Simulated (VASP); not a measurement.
MgAl2C2, 5 atoms in the cell. Symmetry: P-3m1, No. 164, trigonal system. Conventional cell: a = 3.377 Å, b = 3.377 Å, c = 5.817 Å, α = 90.00°, β = 90.00°, γ = 120.00°. Al (site symmetry 3m) is surrounded by 4 C at 2.06 to 2.08 Å. Around Mg (site symmetry -3m) lie 6 C at 2.49 Å. C (site symmetry 3m) has 4 Al at 2.06 to 2.08 Å as nearest neighbours. 

```yaml
Program: VASP 6.6.1
Task: single point
Functional: PBE
Potentials_or_basis: VASP PAW PBE potentials, release 64 (Al, Mg, C)
Cutoff: 520 eV
k_mesh: 3 × 3 × 3
Occupations: gaussian, width 0.02 eV
Spin: no spin polarisation
Further_INCAR_settings: ALGO = Normal; EDIFF = 1e-06
```

Potentials or basis: VASP PAW PBE potentials, release 64 (Al, Mg, C).

Command:

```bash
$ cat potpaw_PBE.64/Al/POTCAR potpaw_PBE.64/Mg/POTCAR potpaw_PBE.64/C/POTCAR > POTCAR
$ mpirun -np 1 vasp_std > vasp.out
```

Hardware: 1 thread of Intel(R) Xeon(R) Platinum 8488C (Sapphire Rapids), with other jobs on the host.

Task: How long does it take, and how much memory?

Result: Run time: 7 s on 1 thread of Intel(R) Xeon(R) Platinum 8488C (Sapphire Rapids), with other jobs on the host, peak memory 0.18 GiB. Counts: scf iterations 13, k points 7.
